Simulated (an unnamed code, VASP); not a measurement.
# Si55C36O46 (amorphous SiO2 against SiC(0001), +8 O): VASP beside the unnamed code

Aim: how closely do two programs agree when they are given the same cell, functional and k mesh? The cell is taken from a series of runs on this material, whose earlier steps may have relaxed, scaled, displaced or heated it; both programs get it as it stands.

Main program and level: unnamed code; plane waves, with VASP 6.6.1 beside it; PBE.

## (1) The structure

The cell holds 137 atoms: 55 Si, 36 C and 46 O. Its edges and angles: a = 9.270 Å, b = 10.704 Å, c = 17.240 Å, α = 90.0°, β = 90.0°, γ = 90.0°. It derives from SiC (6 planes of 4H-SiC(0001)). A slab of 6 planes of 4H-SiC(0001) (starting lattice constant a = 3.09 A, c = 10.11 A), 9.27 x 10.70 A in plane. 65 atoms (19 Si, 46 O) packed at random between the slab and its periodic image at 2.2 g/cm^3 (a layer of 9.7 A) and pushed apart as soft spheres. Langevin MD at fixed cell with the MACE-MP-0b2 small potential (Batatia et al., arXiv:2401.00096), steps of 1.5 fs: 0.63 ps at 3200 K with the crystal held, 3200 to 1100 K in 1.8 ps with the crystal held, 1100 to 300 K in 0.9 ps with its inner planes held; soft walls kept the melt out of the crystal while it was held. Then all atoms and the cell's height relaxed. The structure's axis is c.

## (2) the unnamed code: single point, PBE

The unnamed code runs on its default PAW (the set named soft_2) files.

A single point takes one fixed geometry, so differences don't come from the geometry; what else differs is listed under the comparison.

The input, input.yaml:

```yaml
crystal:
  lattice:
    - [9.27, 0.0, 0.0]
    - [0.0, 10.70407, 0.0]
    - [0.0, 0.0, 17.24049]
  atoms:
    - { symbol: Si, position: [0.99245, 0.99481, 0.0416] }
    - { symbol: Si, position: [0.00359, 0.00846, 0.33294] }
    - { symbol: Si, position: [0.99874, 0.16647, 0.19028] }
    - { symbol: C, position: [0.00156, 0.00104, 0.22603] }
    - { symbol: C, position: [0.99692, 0.16113, 0.08123] }
    - { symbol: C, position: [0.17279, 0.09092, 0.3708] }
    - { symbol: Si, position: [0.15989, 0.25078, 0.04703] }
    - { symbol: Si, position: [0.16608, 0.25705, 0.33129] }
    - { symbol: Si, position: [0.16753, 0.41912, 0.19657] }
    - { symbol: C, position: [0.16797, 0.24886, 0.22379] }
    - { symbol: C, position: [0.16576, 0.41686, 0.08659] }
    - { symbol: C, position: [0.00223, 0.33139, 0.36677] }
    - { symbol: Si, position: [0.99959, 0.4983, 0.04819] }
    - { symbol: Si, position: [0.99346, 0.49725, 0.34227] }
    - { symbol: Si, position: [0.99895, 0.66669, 0.1945] }
    - { symbol: C, position: [0.99853, 0.50171, 0.23071] }
    - { symbol: C, position: [0.99913, 0.66455, 0.08311] }
    - { symbol: C, position: [0.16221, 0.5858, 0.38141] }
    - { symbol: Si, position: [0.16767, 0.7446, 0.04931] }
    - { symbol: Si, position: [0.17159, 0.75592, 0.34213] }
    - { symbol: Si, position: [0.16629, 0.91582, 0.19091] }
    - { symbol: C, position: [0.16354, 0.75106, 0.23194] }
    - { symbol: C, position: [0.16364, 0.91448, 0.07879] }
    - { symbol: C, position: [0.99878, 0.84113, 0.37129] }
    - { symbol: Si, position: [0.33172, 0.99903, 0.04942] }
    - { symbol: Si, position: [0.33403, 0.99692, 0.33471] }
    - { symbol: Si, position: [0.33301, 0.16596, 0.18855] }
    - { symbol: C, position: [0.33248, 0.00094, 0.22455] }
    - { symbol: C, position: [0.3304, 0.16665, 0.07806] }
    - { symbol: C, position: [0.49594, 0.09068, 0.37228] }
[... 101 atom lines left out ...]
    - { symbol: O, position: [0.18964, 0.73271, 0.95391] }
    - { symbol: O, position: [0.90807, 0.75176, 0.69333] }
    - { symbol: O, position: [0.0734, 0.58039, 0.61603] }
    - { symbol: O, position: [0.82993, 0.75646, 0.95458] }
    - { symbol: O, position: [0.13194, 0.35671, 0.83094] }
    - { symbol: O, position: [0.35098, 0.51527, 0.95745] }
kpoints:
  mp_grid: { grid: [1, 1, 1] }
hamiltonian:
  xc: pbe
scf:
  occupations: { method: fermi_dirac, width: 0.025 }
output:
  forces: true
```

The run is started by

```bash
$ dft run input.yaml --threads 4 --pin off --max-ram 8192MiB --backend cpu --events-out ev --progress --plain --runs-dir out
```

Numbers of over 12 decimals in the logs are rounded to 6 here.

The program printed:

```text
Engine: dft, aarch64-unknown-linux-gnu
Pseudopotentials: kind: paw
Pseudopotential: Si, paw, valence charge 4, recommended cutoff 420 eV (normal), Si.paw
Pseudopotential: C, paw, valence charge 4, recommended cutoff 420 eV (normal), C.paw
Pseudopotential: O, paw, valence charge 6, recommended cutoff 420 eV (normal), O.paw
Functional definition: PBE
  parameter kappa = 0.804
  parameter beta = 0.066725
  exchange = pbe_x(kappa = kappa, mu = beta*pi^2/3)
  correlation = pbe_c(beta = beta)
Crystal: 137 atoms, lattice volume = 1710.717 Å³
Basis set: ecut = 420 eV, 33489 PW (Γ), exchange–correlation on 128×144×240 points (8 copies of the dense FFT grid, shifted against one another)
Bands: 457, of which v1, the nominal top of the filled ones, is band 320 counted from 1 (319 counted from 0)
Symmetry: 1 space group operations
Space group: P1 (ITA 1), of the structure as read, at distance tolerance 1.2e-4 Å
k-points: 1
Non-local potential: Si, projectors of the file, l = 0: 2, l = 1: 2, l = 2: 2
Non-local potential: C, projectors of the file, l = 0: 2, l = 1: 2, l = 2: 1
Non-local potential: O, projectors of the file, l = 0: 2, l = 1: 2, l = 2: 1
PAW form: soft (Blöchl's): semilocal exchange-correlation on the pseudo side does not see the compensation charge
PAW one-centre angular grid: Si, 110 points (default); XC on 64 Gauss nodes
PAW one-centre angular grid: C, 110 points (default); XC on 64 Gauss nodes
PAW one-centre angular grid: O, 110 points (default); XC on 64 Gauss nodes
Initial density: superposition of atomic densities (neutral atoms: chi_scale 0, normalization atom), corrected by the library's trained network
Initial wavefunctions: pseudopotential atomic-orbital guess
Functional: x = pbe(κ = 0.804, μ = 0.219515), c = pbe(β = 0.066725)
SCF iter   1: F=—  HF=-70154.022065 eV  |F-HF|=—  |Δ(HF+E_count)|=         —  Δρ=1.78e-2  dr2=1.91e1  ethr=1.77e-3  ⟨swp⟩=7.0  Hψ=2060  notcnv=0  defer=124
preconditioner: auto → Resta (q_TF=auto, 2.316 Å⁻¹)  ε∞=3.7  [insulator: Δε(μ)=0.405 eV  Ē_g=13.791 eV  σ=0.025 eV  W_gap=1.00  n_scr=360 (ndim 8)  ℏωp=22.7 eV  f_vac=0.129  D(μ)=0.05/eV (n_scr^D=0)  ε∞_Penn≈3.7]
SCF iter   2: F=—  HF=-70156.530022 eV  |F-HF|=—  |Δ(HF+E_count)|=    2.51e0  Δρ=2.60e-2  dr2=3.97e1  ethr=1.77e-3  ⟨swp⟩=3.0  Hψ=806  notcnv=0  defer=129
SCF iter   3: F=—  HF=-70152.718354 eV  |F-HF|=—  |Δ(HF+E_count)|=    3.81e0  Δρ=1.53e-2  dr2=1.04e1  ethr=1.77e-3  ⟨swp⟩=2.0  Hψ=418  notcnv=0  defer=129
SCF iter   4: F=—  HF=-70152.224222 eV  |F-HF|=—  |Δ(HF+E_count)|=   4.94e-1  Δρ=8.48e-3  dr2=3.33e0  ethr=1.63e-3  ⟨swp⟩=2.0  Hψ=540  notcnv=0  defer=128
SCF iter   5: F=—  HF=-70152.236719 eV  |F-HF|=—  |Δ(HF+E_count)|=   1.25e-2  Δρ=1.10e-2  dr2=5.25e0  ethr=5.21e-4  ⟨swp⟩=2.0  Hψ=339  notcnv=0  defer=43
automatic band count: iteration 5 solves 371 bands in place of 457: the levels show a gap, and the empty bands left out lie too high to hold charge; the band table lists the bands solved (type scf.n_extra_bands for more)
SCF iter   6: F=—  HF=-70151.980204 eV  |F-HF|=—  |Δ(HF+E_count)|=   2.57e-1  Δρ=5.33e-3  dr2=1.47e0  ethr=5.21e-4  ⟨swp⟩=4.0  Hψ=940  notcnv=0  defer=129
automatic band count: iteration 6 solves 457 bands in place of 371: the levels no longer show a gap clear of their residuals, so the SCF keeps every band
SCF iter   7: F=—  HF=-70152.697530 eV  |F-HF|=—  |Δ(HF+E_count)|=   7.17e-1  Δρ=4.02e-2  dr2=8.05e1  ethr=2.30e-4  ⟨swp⟩=2.0  Hψ=541  notcnv=0  defer=129  recentre
SCF iter   8: F=—  HF=-70152.227000 eV  |F-HF|=—  |Δ(HF+E_count)|=   4.71e-1  Δρ=1.34e-2  dr2=1.04e1  ethr=2.30e-4  ⟨swp⟩=2.0  Hψ=330  notcnv=0  defer=129
SCF iter   9: F=—  HF=-70151.957852 eV  |F-HF|=—  |Δ(HF+E_count)|=   2.69e-1  Δρ=5.70e-3  dr2=1.85e0  ethr=2.30e-4  ⟨swp⟩=2.0  Hψ=537  notcnv=0  defer=129
SCF iter  10: F=—  HF=-70151.948828 eV  |F-HF|=—  |Δ(HF+E_count)|=   9.02e-3  Δρ=6.21e-3  dr2=1.77e0  ethr=2.30e-4  ⟨swp⟩=2.0  Hψ=333  notcnv=0  defer=129
SCF iter  11: F=—  HF=-70151.910473 eV  |F-HF|=—  |Δ(HF+E_count)|=   3.84e-2  Δρ=2.52e-3  dr2=2.66e-1  ethr=2.30e-4  ⟨swp⟩=1.0  Hψ=328  notcnv=0  defer=129
SCF iter  12: F=—  HF=-70151.905283 eV  |F-HF|=—  |Δ(HF+E_count)|=   5.19e-3  Δρ=1.70e-3  dr2=1.60e-1  ethr=4.16e-5  ⟨swp⟩=1.0  Hψ=328  notcnv=0  defer=129
SCF iter  13: F=—  HF=-70151.901415 eV  |F-HF|=—  |Δ(HF+E_count)|=   3.87e-3  Δρ=7.02e-4  dr2=2.06e-2  ethr=2.49e-5  ⟨swp⟩=1.0  Hψ=328  notcnv=0  defer=129
SCF iter  14: F=—  HF=-70151.901160 eV  |F-HF|=—  |Δ(HF+E_count)|=   2.55e-4  Δρ=7.44e-4  dr2=2.57e-2  ethr=3.21e-6  ⟨swp⟩=2.0  Hψ=367  notcnv=0  defer=129
SCF iter  15: F=—  HF=-70151.900550 eV  |F-HF|=—  |Δ(HF+E_count)|=   6.11e-4  Δρ=4.17e-4  dr2=6.01e-3  ethr=3.21e-6  ⟨swp⟩=2.0  Hψ=332  notcnv=0  defer=129
SCF iter  16: F=—  HF=-70151.900389 eV  |F-HF|=—  |Δ(HF+E_count)|=   1.61e-4  Δρ=3.42e-4  dr2=4.87e-3  ethr=9.39e-7  ⟨swp⟩=2.0  Hψ=550  notcnv=0  defer=129
[...]
SCF iter  26: F=—  HF=-70151.903000 eV  |F-HF|=—  |Δ(HF+E_count)|=   1.11e-8  Δρ=2.75e-6  dr2=2.69e-7  ethr=1.13e-10  ⟨swp⟩=1.0  Hψ=328  notcnv=0  defer=129
SCF iter  27: F=—  HF=-70151.903000 eV  |F-HF|=—  |Δ(HF+E_count)|=   2.85e-9  Δρ=3.64e-6  dr2=5.47e-7  ethr=4.20e-11  ⟨swp⟩=2.0  Hψ=330  notcnv=0  defer=129
SCF iter  28: F=-70151.903000 eV  HF=-70151.903000 eV  |F-HF|=2.62e-8  |Δ(HF+E_count)|=   1.28e-8  Δρ=1.09e-6  dr2=3.62e-8  ethr=1.56e-11  ⟨swp⟩=2.0  Hψ=1064  notcnv=0
SCF 1 converged in 28 iterations: F = -70151.903000 eV  dr2 = 3.62e-8
  greatest PAW one-centre occupation: 0.877 electrons in one spin orbital (limit 2), on the O atom at site 109 (counted from 0), in its partial waves of l = 0
SCF converged after 28 iterations
Free energy (F): -70151.903000 eV
Harris-Foulkes:  -70151.903000 eV  (|F-HF|=2.62e-8)
Internal energy: -70151.790048 eV  (E = F + TS)
E sigma→0 (E₀):  -70151.846524 eV
Entropy (-TS):   -0.112952 eV (-0.824 meV/atom)
Fermi energy:    5.344536 eV
--- Per-component energies (eV) ---
  E_band       = -1176.646529
  E_kinetic    = 13864.685629
  E_local      = -32394.230725  (includes V_loc(G=0)·N_el)
  E_nonlocal   = 4517.308449
  E_hartree    = 12024.264240
  E_xc         = -8242.903112
  E_vxc        = -9160.273183  (∫ρ·V_xc dr)
  E_paw        = -39075.319191  (= ΣΔE_a)
  E_vpaw       = -2052.782209  (= ΣTr[D̂ρ^β])
  E_aug_tail   = 0.116379  (compensation charges beyond the density's cutoff)
  E_ewald      = -20845.711716
  E_smearing   = -0.112952  (= −TS)
  E_closure    = -0.000000  (closes the sum)
  Σ components = -70151.903000   (vs F -70151.903000, Δ=0.00e0)
--- Forces (eV/Å), atoms counted from 1 ---
  atom   1  Si    -0.30066031     0.27109994    -0.52158648
  atom   2  Si     0.20022092    -0.76477122     0.18892855
  atom   3  Si    -0.05859491    -0.18049532    -0.59625881
  atom   4  C      0.17851049     0.15763086    -0.12031456
  atom   5  C      0.17089769    -0.13387501     0.26821962
  atom   6  C     -0.20764933     0.02327606    -0.68343953
  atom   7  Si    -0.55743660     0.25794392    -0.88300718
  atom   8  Si     0.16329243    -0.65752840     0.56294264
  atom   9  Si    -0.15986631     0.09584247    -0.41703059
  atom  10  C     -0.14949305     0.31169496    -0.16847105
  atom  11  C      0.31810151     0.25075427     0.30825548
  atom  12  C     -0.12460540     0.02637497    -0.71907844
  atom  13  Si     0.03501265    -0.44577121    -1.02273016
  atom  14  Si     0.05058438     0.45875600     0.62073542
  atom  15  Si    -0.00602826     0.02665802    -0.23105185
  atom  16  C      0.16792875    -0.39029859     0.08742205
  atom  17  C     -0.01931485     0.23482322     0.14961232
  atom  18  C      0.20456736     0.15111547     0.51396361
  atom  19  Si     0.12820219    -0.27924672    -0.47365957
  atom  20  Si    -0.11605474    -0.43700361     0.60878065
  atom  21  Si    -0.05891547     0.10556958     0.34039528
  atom  22  C      0.20662188     0.09893832    -0.34741395
  atom  23  C      0.21467101     0.14486228    -1.02677877
  atom  24  C      0.00037665     0.16327324    -0.32878909
[...]
atom 130  O      0.07260552     0.18995062     0.62583494
  atom 131  O     -0.00881242     0.00427112    -0.08813911
  atom 132  O     -0.08188394    -0.03466889     0.42159427
  atom 133  O     -0.01499664     0.01555945    -0.01861411
  atom 134  O     -0.04651133     0.01824168    -0.37247951
  atom 135  O     -0.03948781     0.14517651     0.43801526
  atom 136  O      0.07017327     0.00741773     0.27226982
  atom 137  O      0.06273654     0.14715035     0.05336389
  max |Σ_I F_I| component: 4.90e-4 eV/Å
```

The job ended after 36 s (4 threads of Arm Neoverse V2, shared host; peak memory 2.3 GiB).

Reading the cycles: dr2 is the Hartree energy of the density residual (eV), the measure of convergence; HF is the Harris–Foulkes estimate of the energy, which meets the free energy F at convergence.

## (3) VASP: single point, PBE

The same cell, functional, mesh and smearing now go to VASP, with its own data sets.

Lines of VASP's logs that name or quote its potential files are left out.

The input, INCAR:

```
SYSTEM = Si55C36O46
PREC = Accurate
ENCUT = 520
EDIFF = 1E-06
NELM = 120
ISMEAR = -1
SIGMA = 0.025
LREAL = Auto
ALGO = Normal
GGA = PE
NBANDS = 415
LORBIT = 11
LWAVE = .FALSE.
LCHARG = .FALSE.
ISIF = 2
LASPH = .TRUE.
GGA_COMPAT = .FALSE.
```

The input, POSCAR:

```
Si55C36O46
1.0
    9.2700000000      0.0000000000      0.0000000000
    0.0000000000     10.7040700000      0.0000000000
    0.0000000000      0.0000000000     17.2404900000
Si C O
55 36 46
Direct
    0.9924500000      0.9948100000      0.0416000000
    0.0035900000      0.0084600000      0.3329400000
    0.9987400000      0.1664700000      0.1902800000
    0.1598900000      0.2507800000      0.0470300000
    0.1660800000      0.2570500000      0.3312900000
    0.1675300000      0.4191200000      0.1965700000
    0.9995900000      0.4983000000      0.0481900000
    0.9934600000      0.4972500000      0.3422700000
    0.9989500000      0.6666900000      0.1945000000
    0.1676700000      0.7446000000      0.0493100000
    0.1715900000      0.7559200000      0.3421300000
    0.1662900000      0.9158200000      0.1909100000
    0.3317200000      0.9990300000      0.0494200000
    0.3340300000      0.9969200000      0.3347100000
    0.3330100000      0.1659600000      0.1885500000
    0.4978600000      0.2534400000      0.0466200000
    0.5032400000      0.2562500000      0.3316800000
    0.4982400000      0.4179900000      0.1958400000
    0.3317200000      0.5020000000      0.0572900000
    0.3383400000      0.4965800000      0.3503700000
    0.3345700000      0.6678700000      0.2014700000
    0.4965300000      0.7479900000      0.0510300000
    0.5016300000      0.7573600000      0.3465800000
    0.5003800000      0.9166500000      0.1931500000
    0.6683900000      0.9969700000      0.0436000000
    0.6677500000      0.0086000000      0.3367400000
    0.6676200000      0.1672300000      0.1886700000
    0.8367500000      0.2499200000      0.0418800000
    0.8353100000      0.2472800000      0.3430900000
    0.8338000000      0.4148900000      0.1925700000
[... 101 atom lines left out ...]
    0.1896400000      0.7327100000      0.9539100000
    0.9080700000      0.7517600000      0.6933300000
    0.0734000000      0.5803900000      0.6160300000
    0.8299300000      0.7564600000      0.9545800000
    0.1319400000      0.3567100000      0.8309400000
    0.3509800000      0.5152700000      0.9574500000
```

The input, KPOINTS:

```
Automatic mesh
0
Gamma
1 1 1
0 0 0
```

Potentials, in the order of the species: Si, C and O (PBE family, release 64).

The run is started by

```bash
$ export OMP_NUM_THREADS=3
$ mpirun -np 1 vasp_gam
```

The program printed:

```text
[banner, memory and clock lines left out]
running    1 mpi-ranks, on    1 nodes
[...]
Offloading initialized ...    1 GPUs detected
[...]
LDA part: xc-table for (Slater+PW92), standard interpolation
 POSCAR, INCAR and KPOINTS ok, starting setup
[...]
entering main loop
       N       E                     dE             d eps       ncg     rms          rms(c)
DAV:   1     0.502489933281E+04    0.50249E+04   -0.35882E+05   830   0.149E+03
DAV:   2    -0.641516972827E+03   -0.56664E+04   -0.54107E+04  1029   0.339E+02
DAV:   3    -0.113212317873E+04   -0.49061E+03   -0.48402E+03   988   0.102E+02
DAV:   4    -0.114621251059E+04   -0.14089E+02   -0.14013E+02   988   0.185E+01
[...]
DAV:  34    -0.101933824978E+04    0.12496E-04   -0.89702E-06   892   0.434E-03    0.528E-02
DAV:  35    -0.101933824735E+04    0.24300E-05   -0.94966E-07   500   0.146E-03    0.510E-02
DAV:  36    -0.101933824797E+04   -0.61741E-06   -0.69607E-07   492   0.115E-03
   1 F= -.10193382E+04 E0= -.10192818E+04  d E =-.112882E+00
```

OUTCAR, selected parts (step 3):

```text
  FREE ENERGIE OF THE ION-ELECTRON SYSTEM (eV)
  ---------------------------------------------------
  free  energy   TOTEN  =     -1019.3382479715 eV

  energy  without entropy=    -1019.2253661073  energy(sigma->0) =    -1019.28180704
```

The gap is under twice the smearing width, so the edge states are partly filled and the run can't tell a small gap from a semimetal.

## (4) Side by side

Known differences besides the potentials themselves: the cutoff is 420 eV in the unnamed code and 520 eV in VASP (PREC = Accurate, projectors in real space). Total energies have different zeros and are not compared.

Forces on 10 of the 137 atoms, those with the largest forces and the largest differences (eV/Å; atoms numbered as in POSCAR):

```
atom        unnamed x, y, z           VASP x, y, z
 Si7  0.035, -0.446, -1.023  0.031, -0.422, -0.958
Si13  -0.033, -0.037, 2.244  -0.032, -0.036, 2.235
Si28   0.504, 0.218, -0.978   0.477, 0.204, -0.898
Si41    0.347, 0.584, 1.041    0.334, 0.635, 1.052
Si53   -0.025, 0.526, 0.963   -0.014, 0.568, 0.950
 C67   0.000, 0.163, -0.329   0.031, 0.110, -0.493
 C69  0.189, -0.377, -1.051  0.192, -0.349, -1.047
 C70   0.189, 0.159, -0.630   0.223, 0.112, -0.789
O110    0.033, 0.082, 0.113   0.042, 0.051, -0.070
O118  -0.204, 0.055, -1.266  -0.140, 0.052, -1.141
```

The forces differ by 33 meV/Å r.m.s., which is 9.7 % of the r.m.s. force of 0.341 eV/Å (both taken over all components). VASP's last cycles still show a density residual of 5e-03, so its state may not be settled.

## (5) Summary of results

```
r.m.s. force difference (single point, PBE) : 9.7 % of the r.m.s. force
```

In words: The r.m.s. force difference is 9.7 % of the r.m.s. force (single point, PBE), beyond the 3 % picked in this series as the mark of a large difference. What causes the difference of the single point, PBE pair stays open here. How closely two codes agree says nothing of how well the functional describes the real material.

[Lines on the potential files, build, host, timing and source positions are cut from VASP's logs without a mark.]

[Logs are printed without paths, hosts, clocks, repeated set-up lines and the standing remarks that a program may print on its own settings, such as how far it seeks lower states.]

[Hosts, paths, dates, database ids (printed as entryN), source tags and the programs' standing remarks are cut or masked in the printed files.]

[VASP runs that did not converge can be left out without a line of their own.]
